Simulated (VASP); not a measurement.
# LiPb3 (I4/mmm) in VASP: a series of runs, part 2 of 2

VASP 6.6.1. The steps go on from the part before.

### Step 5. Single point, r2SCAN

This run uses another cell than the first one, of 29.06 Å³/atom.

File POSCAR:

```
LiPb3
1.0
   -2.4216070017      2.4216070017      4.9549533277
    2.4216070017     -2.4216070017      4.9549533277
    2.4216070017      2.4216070017     -4.9549533277
Li Pb
1 3
Direct
    0.0000000000      0.0000000000      0.0000000000
    0.7500000000      0.2500000000      0.5000000000
    0.2500000000      0.7500000000      0.5000000000
    0.5000000000      0.5000000000      0.0000000000
```

File INCAR.step1:

```
  PREC = Accurate
  ENCUT = 520
  ISMEAR = -1
  SIGMA = 0.1
  LREAL = F
  LASPH = T
  NELM = 100
  NBANDS = 30
  GGA = PE
  ALGO = Normal
  EDIFF = 1E-4
  LWAVE = T
  LCHARG = F
```

File INCAR.step2:

```
  PREC = Accurate
  ENCUT = 520
  EDIFF = 1E-6
  ISMEAR = -1
  SIGMA = 0.1
  LREAL = F
  LASPH = T
  NELM = 100
  ALGO = Normal
  ISIF = 2
  LWAVE = F
  LCHARG = T
  METAGGA = R2SCAN
  LMIXTAU = T
  LELF = T
  LVHAR = T
  NBANDS = 30
  ISTART = 1
```

File KPOINTS:

```
regular mesh
0
Gamma
  7 7 7
```

Potentials or basis: VASP PAW PBE potentials, release 64 (Li_sv, Pb_d).

Launch:

```bash
$ cat potpaw_PBE.64/Li_sv/POTCAR potpaw_PBE.64/Pb_d/POTCAR > POTCAR
$ cp INCAR.step1 INCAR
$ mpirun -np 1 vasp_std > vasp.out
$ cp INCAR.step2 INCAR
$ mpirun -np 1 vasp_std > vasp.out
```

OUTCAR:

```text
PREC = Accurate
   ENCUT = 520
   EDIFF = 1E-6
   ISMEAR = -1
   LREAL = F
   LASPH = T
   NELM = 100
   ISIF = 2
   METAGGA = R2SCAN
   ISTART = 1

 ion  position               nearest neighbor table
   1  0.000  0.000  0.000-
   2  0.750  0.250  0.500-   3 3.42   3 3.42   3 3.42   3 3.42   4 3.46   4 3.46   4 3.46   4 3.46

   3  0.250  0.750  0.500-   2 3.42   2 3.42   2 3.42   2 3.42   4 3.46   4 3.46   4 3.46   4 3.46

   4  0.500  0.500  0.000-   3 3.46   2 3.46   2 3.46   3 3.46   2 3.46   3 3.46   3 3.46   2 3.46

  LATTYP: Found a body centered tetragonal cell.
 ALAT       =     4.8432140034
 C/A-ratio  =     2.0461426335

  Lattice vectors:

 A1 = (  -2.4216070017,   2.4216070017,   4.9549533277)
 A2 = (   2.4216070017,  -2.4216070017,   4.9549533277)
 A3 = (   2.4216070017,   2.4216070017,  -4.9549533277)

Analysis of symmetry for initial positions (statically):
=====================================================================
 Subroutine PRICEL returns:
 Original cell was already a primitive cell.

[... 172 lines left out ...]

 E-fermi :   5.6733     XC(G=0): -10.0621

 val. band max:        5.6704295483   @ k =   0.0000   0.0000   0.0000
 cond. band min:       5.7214812057   @ k =  -0.2857   0.4286   0.2857
 fundamental gap:      0.0510516574
 Fermi energy:         5.6732635730

 k-point     1 :       0.0000    0.0000    0.0000
  band No.  band energies     occupation
      1     -43.5702      2.00000
      2     -12.1095      2.00000
      3     -11.9914      2.00000
      4     -11.9662      2.00000
      5     -11.9550      2.00000
      6     -11.9550      2.00000
[... 781 lines left out ...]
     29      11.0167      0.00000
     30      13.0573      0.00000

 [... further k-points ...]

------------------------ aborting loop because EDIFF is reached ----------------------------------------

  FORCE on cell =-STRESS in cart. coord.  units (eV):
  Direction    XX          YY          ZZ          XY          YZ          ZX
  --------------------------------------------------------------------------------------
  -------------------------------------------------------------------------------------
  Total       -0.9724322     -0.9724322     -1.1386644      0.0000000      0.0000000      0.0000000
  in kB      -13.4048828    -13.4048828    -15.6963778      0.0000000      0.0000000      0.0000000
  external PRESSURE =     -14.1687145 kB  Pullay stress =       0.0000000 kB

 VOLUME and BASIS-vectors are now :
 -----------------------------------------------------------------------------
  energy-cutoff  :      520.00
  volume of cell :      116.23
      direct lattice vectors                 reciprocal lattice vectors
    -2.421607002  2.421607002  4.954953328     0.000000000  0.206474461  0.100909124
     2.421607002 -2.421607002  4.954953328     0.206474461  0.000000000  0.100909124
     2.421607002  2.421607002 -4.954953328     0.206474461  0.206474461  0.000000000

 POSITION                                       TOTAL-FORCE (eV/Angst)
 -----------------------------------------------------------------------------------
      0.00000      0.00000      0.00000         0.000000     -0.000000      0.000000
      0.00000      2.42161      2.47748        -0.000000      0.000000     -0.000000
      2.42161      0.00000      2.47748         0.000000     -0.000000     -0.000000
      0.00000      0.00000      4.95495         0.000000     -0.000000      0.000000
 -----------------------------------------------------------------------------------
    total drift:                                0.000000     -0.000000      0.000000

  FREE ENERGIE OF THE ION-ELECTRON SYSTEM (eV)
  ---------------------------------------------------
  free  energy   TOTEN  =      -171.8126828059 eV

  energy  without entropy=     -171.7603098230  energy(sigma->0) =     -171.78649631
```

OSZICAR.step1:

```text
N       E                     dE             d eps       ncg     rms          rms(c)
DAV:   1     0.499984302753E+03    0.49998E+03   -0.20805E+04  2400   0.170E+03
DAV:   2     0.296552214670E+02   -0.47033E+03   -0.46038E+03  2430   0.453E+02
DAV:   3    -0.107985389316E+02   -0.40454E+02   -0.39728E+02  2954   0.167E+02
DAV:   4    -0.130770366881E+02   -0.22785E+01   -0.22616E+01  4118   0.404E+01
DAV:   5    -0.131465381220E+02   -0.69501E-01   -0.69448E-01  3476   0.505E+00    0.132E+00
DAV:   6    -0.131089083581E+02    0.37630E-01   -0.88632E-02  3484   0.337E+00    0.682E-01
DAV:   7    -0.131002626396E+02    0.86457E-02   -0.28918E-02  3230   0.185E+00    0.209E-01
DAV:   8    -0.130999353347E+02    0.32730E-03   -0.22031E-03  3906   0.488E-01    0.325E-02
DAV:   9    -0.130999448940E+02   -0.95593E-05   -0.11474E-04  2346   0.612E-02
   1 F= -.13099945E+02 E0= -.13073368E+02  d E =-.531547E-01
```

Wall time 16 min (1 thread of Oxide Virtual Turin-like, shared host); peak memory 0.39 GiB.

What came out:

- Free energy: -171.8127 eV
- Band gap on the k mesh: zero (an odd number of electrons rules out a gap without spin polarisation)

Caveat: the cutoff is under 1.25 times the usual one of these potentials, so pressure, stress and relaxed cells hold a basis-set (Pulay) error; the PAW data sets were made with another functional, which shifts forces and pressure a little; spin-orbit coupling is left out, which moves the levels of the heavy elements.

### Step 6. Overview

```csv
cell,gap on the mesh (eV)
"a = 5.844 Å, angles 132.6, 132.6, 69.3°, 4 atoms",none
"a = 5.905 Å, angles 132.6, 132.6, 69.3°, 4 atoms",none
"a = 5.965 Å, angles 132.6, 132.6, 69.3°, 4 atoms",none
"a = 6.023 Å, angles 132.6, 132.6, 69.3°, 4 atoms",none
```

Alike in all rows: task single point; level r2SCAN; potentials or basis VASP PAW PBE potentials, release 64 (Li_sv, Pb_d); no spin polarisation; k mesh 7 × 7 × 7; cutoff (eV) 520; smearing fermi-dirac 0.1 eV.

Caveats: the cutoff is under 1.25 times the usual one of these potentials, so pressure, stress and relaxed cells hold a basis-set (Pulay) error; the PAW data sets were made with another functional, which shifts forces and pressure a little; spin-orbit coupling is left out, which moves the levels of the heavy elements.

Absolute energies hang on the potentials; compare differences alone.

The gap in the log of VASP goes by the Fermi energy; the results here count the filled bands.